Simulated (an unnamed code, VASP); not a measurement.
**Cross-check of Ti33O64 (start site: Ti_i (4-fold void)) between VASP and the unnamed code**

Wanted: the spread between two codes on one cell, functional and k mesh. The cell is taken from a series of runs on this material, whose earlier steps may have relaxed, scaled, displaced or heated it; both programs get it as it stands.

Method: plane waves, with VASP 6.6.1 beside it; r2SCAN, in the unnamed code.

**1. Set-up**

The cell holds 97 atoms: 33 Ti and 64 O. Cell: a = 10.684 Å, b = 10.684 Å, c = 9.593 Å, α = 90.0°, β = 90.0°, γ = 90.0°. It derives from TiO2 (TiO2 (I4_1/amd)). Nearest the centre at fractional (0.525, 0.475, 0.410): Ti33 at 0.49 Å, O86 at 1.66 Å, O75 at 1.74 Å, O82 at 2.04 Å, O37 at 2.05 Å, O60 at 2.36 Å, Ti29 at 2.57 Å, Ti8 at 2.57 Å.

**2. VASP: single point, r2SCAN**

With cell and atoms fixed, the geometry can't cause a difference; cores, projectors, grids and the points listed under the comparison can.

Lines of VASP's logs that name or quote its potential files are left out.

Contents of INCAR:

```
SYSTEM = Ti33O64
PREC = Accurate
ENCUT = 580
EDIFF = 1E-06
NELM = 120
ISMEAR = -1
SIGMA = 0.01
LREAL = Auto
ALGO = Normal
METAGGA = R2SCAN
LASPH = .TRUE.
NBANDS = 457
LORBIT = 11
LWAVE = .FALSE.
LCHARG = .FALSE.
ISIF = 2
ISYM = 0
GGA_COMPAT = .FALSE.
LMIXTAU = .TRUE.
```

Contents of POSCAR:

```
Ti33O64
1.0
    7.5544556283      7.5544556283      0.0000000000
   -7.5544556283      7.5544556283      0.0000000000
    0.0000000000      0.0000000000      9.5930938415
Ti O
33 64
Direct
    0.9995736912      0.9993682952      0.9975489581
    0.9990445923      0.2443733873      0.4984931803
[... 5 atom lines left out ...]
    0.3687948158      0.3685375574      0.2438007733
[... 2 atom lines left out ...]
    0.2311185621      0.4970161028      0.5003181700
[... 1 atom line left out ...]
    0.1254130027      0.6250975876      0.2464035397
[... 1 atom line left out ...]
    0.3708459900      0.6294047916      0.7523203897
    0.3752343658      0.8752155775      0.2462549873
[... 1 atom line left out ...]
    0.4972953677      0.2308315019      0.5003304279
[... 2 atom lines left out ...]
    0.6253689273      0.1251556180      0.2463904027
    0.6296122108      0.3706256106      0.7523355342
[... 1 atom line left out ...]
    0.8754600911      0.3749727035      0.2462337584
    0.4997635621      0.4995371108      0.9849088929
    0.5023422261      0.7685150014      0.5002498908
    0.7688003260      0.5020698680      0.5002690857
[... 1 atom line left out ...]
    0.6314640894      0.6312073364      0.2439941728
[... 3 atom lines left out ...]
    0.4997460468      0.4994591990      0.4428790040
[... 3 atom lines left out ...]
    0.3713729205      0.3711017126      0.4650282628
[... 3 atom lines left out ...]
    0.2470226881      0.2467009253      0.2027095777
[... 1 atom line left out ...]
    0.1178940832      0.3753040276      0.5414759246
    0.3755788695      0.1176114868      0.5414759875
    0.3792241198      0.3790282076      0.0443731074
[... 4 atom lines left out ...]
    0.1276585561      0.6305524743      0.4576540365
[... 1 atom line left out ...]
    0.3745135900      0.6260532226      0.9522668352
    0.3695109265      0.8723195519      0.4577045377
[... 2 atom lines left out ...]
    0.2480174625      0.5035850717      0.7022736857
    0.2529701321      0.7467663785      0.2049134232
[... 2 atom lines left out ...]
    0.3882866743      0.6115864551      0.5290713175
[... 3 atom lines left out ...]
    0.2461093107      0.4960684676      0.2947571683
[... 1 atom line left out ...]
    0.6308311114      0.1273906177      0.4576595507
    0.6262722057      0.3742744235      0.9522858969
[... 1 atom line left out ...]
    0.8725642279      0.3692283808      0.4577007572
[... 1 atom line left out ...]
    0.5038093587      0.2477792565      0.7022921782
[... 1 atom line left out ...]
    0.7470600708      0.2526802264      0.2049023498
[... 1 atom line left out ...]
    0.6118595822      0.3880045018      0.5290851160
[... 3 atom lines left out ...]
    0.4963558591      0.2458592029      0.2947806122
[... 1 atom line left out ...]
    0.7506966349      0.2483568709      0.7891027388
    0.6281488092      0.6278756595      0.4649791465
[... 3 atom lines left out ...]
    0.5000625164      0.4997972383      0.2414118296
    0.4954491559      0.7521424825      0.7022249098
    0.7523702270      0.4952317268      0.7022393587
    0.7529955674      0.7526847623      0.2029400880
    0.6210127172      0.6208001366      0.0446565825
    0.6247872250      0.8812012413      0.5411770461
    0.8814953502      0.6245002486      0.5411687898
[... 1 atom line left out ...]
    0.4999315747      0.4996863839      0.7898783298
    0.5034767550      0.7534375158      0.2948803245
    0.7536857392      0.5031947877      0.2948922713
    0.7465525076      0.7463317530      0.7909897172
```

Contents of KPOINTS:

```
Points of the shifted mesh
8
Reciprocal
 0.2500000000  0.2500000000  0.2500000000 1
 0.2500000000  0.2500000000  0.7500000000 1
 0.2500000000  0.7500000000  0.2500000000 1
 0.2500000000  0.7500000000  0.7500000000 1
 0.7500000000  0.2500000000  0.2500000000 1
 0.7500000000  0.2500000000  0.7500000000 1
 0.7500000000  0.7500000000  0.2500000000 1
 0.7500000000  0.7500000000  0.7500000000 1
```

Potentials, in the order of the species: Ti_sv and O (PBE family, release 64).

Launch:

```sh
> export OMP_NUM_THREADS=3
> mpirun -np 1 vasp_std
```

Log:

```text
[banner, memory and clock lines left out]
running    1 mpi-ranks, on    1 nodes
[...]
Offloading initialized ...    1 GPUs detected
[...]
|                                                                             |
|               ----> ADVICE to this user running VASP <----                  |
|                                                                             |
|     You enforced a specific xc type in the INCAR file but a different       |
|     [... a line on the potential file left out ...]
|     I HOPE YOU KNOW WHAT YOU ARE DOING!                                     |
|                                                                             |

 LDA part: xc-table for (None), standard interpolation
 POSCAR, INCAR and KPOINTS ok, starting setup
[...]
entering main loop
       N       E                     dE             d eps       ncg     rms          rms(c)
DAV:   1     0.143978564668E+05    0.14398E+05   -0.40580E+05  7312   0.222E+03
DAV:   2     0.199074805497E+04   -0.12407E+05   -0.11954E+05  7312   0.702E+02
DAV:   3    -0.124147662969E+04   -0.32322E+04   -0.31248E+04  8856   0.306E+02
DAV:   4    -0.160436960847E+04   -0.36289E+03   -0.36068E+03 10384   0.108E+02
[...]
DAV:  26    -0.113154248911E+04    0.39118E-05   -0.39744E-05  9728   0.134E-02    0.115E-02
DAV:  27    -0.113154248916E+04   -0.52918E-07   -0.14341E-05  9600   0.907E-03    0.145E-02
DAV:  28    -0.113154248826E+04    0.89913E-06   -0.47344E-06  6256   0.498E-03
   1 F= -.11315425E+04 E0= -.11315335E+04  d E =-.180305E-01
```

Parts of OUTCAR (step 2):

```text
  FREE ENERGIE OF THE ION-ELECTRON SYSTEM (eV)
  ---------------------------------------------------
  free  energy   TOTEN  =     -1131.5424882644 eV

  energy  without entropy=    -1131.5244577343  energy(sigma->0) =    -1131.53347300
```

The run ends at a pressure of 4.24 GPa, with forces up to 0.46 eV/Å.

**3. The unnamed code: single point, r2SCAN**

The unnamed code runs on its PAW soft_1 files.

The same cell, functional, mesh and smearing now go to the unnamed code.

Contents of input.yaml:

```yaml
crystal:
  checkpoint: "../qp2_M2.relax.run"
  host: checkpoint
basis:
  ecutwfc: 500
  xc_grid: 2
hamiltonian:
  xc: r2scan
  pseudopotentials: { kind: paw, paw: { folder: soft_1 } }
kpoints:
  mp_grid: { grid: [2, 2, 2], shift: [0.5, 0.5, 0.5] }
scf:
  occupations: { method: fermi_dirac, width: 0.01 }
  max_iter: 80
output:
  forces: true
  eigenvalues: true
  charged_corrections: { defect_position: [0.525047, 0.474953, 0.409533] }
checkpoint:
  read: "../qp2_M2.relax.run"
  write: "../qp2_M2.point_neutral.run"
  compress: false
  write_wavefunctions: false
  write_every: 100000
```

Launch:

```sh
> dft run input.yaml --threads 32 --pin off --max-ram 56524MiB --backend cuda --events-out ev --progress --plain --runs-dir out --max-vram 78GiB
```

Log:

```text
Warning: checkpoint.read: spin treatment differs: saved collinear, current unpolarized; the saved charge density seeds this run and the saved magnetisation is not carried: this deck is unpolarised; th [...]
checkpoint.read: the saved state was converged at a total charge of 2 e, and this run's is 0 e: a saved density that it takes is scaled to its electron count
crystal.checkpoint: the structure is that of <dir>, a `relax` run, at its step 13: its result, under r2scan at a charge of 2 e; 97 atoms read, 0 with a starting moment; this deck's charge is 0 e; crys [...]
Engine: dft, aarch64-unknown-linux-gnu
[...]
Pseudopotential: Ti, paw, valence charge 12, recommended cutoff 500 eV (meta_gga), soft_1/Ti.paw
Pseudopotential: O, paw, valence charge 6, recommended cutoff 500 eV (meta_gga), soft_1/O.paw
Functional definition: r2SCAN
[...]
Crystal: 97 atoms, lattice volume = 1094.952 Å³
[...]
SCF iter   1: F=—  HF=-119187.980163 eV  |F-HF|=—  |Δ(HF+E_count)|=         —  Δρ=6.80e-3  dr2=6.30e-1  dr2_τ=1.62e-2  ethr=8.27e-5  ⟨swp⟩=3.0  Hψ=10073  notcnv=0
preconditioner: auto → LDOS  [insulator: Δε(μ)=0.071 eV  Ē_g=10.495 eV  σ=0.010 eV  W_gap=0.50  n_scr=314 (ndim 8)  ℏωp=25.5 eV  f_vac=0.103  D(μ)=57.65/eV (n_scr^D=544)  ε∞_Penn≈6.9  β→1.0]
SCF iter   2: F=—  HF=-119187.982737 eV  |F-HF|=—  |Δ(HF+E_count)|=   2.57e-3  Δρ=5.47e-3  dr2=4.71e-1  dr2_τ=1.53e-2  ethr=8.08e-5  ⟨swp⟩=2.0  Hψ=3368  notcnv=0
[...]
SCF iter   5: F=—  HF=-119187.952352 eV  |F-HF|=—  |Δ(HF+E_count)|=   1.28e-3  Δρ=1.14e-3  dr2=2.26e-2  dr2_τ=8.12e-4  ethr=1.17e-5  ⟨swp⟩=2.0  Hψ=3100  notcnv=0
SCF iter   6: F=—  HF=-119187.955817 eV  |F-HF|=—  |Δ(HF+E_count)|=   3.47e-3  Δρ=9.30e-4  dr2=1.69e-2  dr2_τ=1.56e-4  ethr=2.89e-6  ⟨swp⟩=2.0  Hψ=3004  notcnv=0
[...]
SCF 1 converged in 30 iterations: F = -119187.938295 eV  dr2 = 7.59e-8
[...]
SCF converged after 30 iterations
[...]
```

Wall time 6.5 s (1 × NVIDIA GB200 (shared by up to 2 runs) with 32 threads of Arm Neoverse V2, shared host); peak memory 1.4 GiB.

**4. Side by side**

Known differences besides the potentials themselves: VASP keeps PBE cores, the unnamed code makes them for the functional; the cutoff is 500 eV in the unnamed code and 580 eV in VASP (PREC = Accurate, projectors in real space); in our runs with r2SCAN, forces from VASP's data set Ti_sv part from the unnamed code's all-electron ones, so neither program is the reference here. Total energies have different zeros and are not compared.

Forces on 7 of the 97 atoms, those with the largest forces and the largest differences (eV/Å; atoms numbered as in POSCAR):

```
atom         unnamed x, y, z            VASP x, y, z
Ti11    0.191, 0.223, -0.106    0.272, 0.320, -0.119
Ti18   -0.193, 0.224, -0.107   -0.273, 0.321, -0.119
Ti26   0.225, -0.220, -0.113   0.308, -0.315, -0.123
Ti27  -0.226, -0.221, -0.113  -0.309, -0.317, -0.124
Ti33    0.000, 0.047, -0.263    0.000, 0.045, -0.287
 O60   -0.211, -0.030, 0.112   -0.309, -0.030, 0.146
 O75    0.211, -0.030, 0.112    0.307, -0.030, 0.146
```

The forces differ by 32 meV/Å r.m.s., which is 36.2 % of the r.m.s. force of 0.087 eV/Å (both taken over all components).

**5. What came out**

```
r.m.s. force difference (single point, r2SCAN) : 32 meV/Å
```

The r.m.s. force difference is 32 meV/Å (single point, r2SCAN), beyond the 12 meV/Å picked in this series as the mark of a large difference. What causes the difference of the single point, r2SCAN pair stays open here. How closely two codes agree says nothing of how well the functional describes the real material.

[Lines on the potential files, build, host, timing and source positions are cut from VASP's logs without a mark.]

[Logs are printed without paths, hosts, clocks, repeated set-up lines and the standing remarks that a program may print on its own settings, such as how far it seeks lower states.]

[Hosts, paths, dates, database ids (printed as entryN), source tags and the programs' standing remarks are cut or masked in the printed files.]

[VASP runs that did not converge can be left out without a line of their own.]
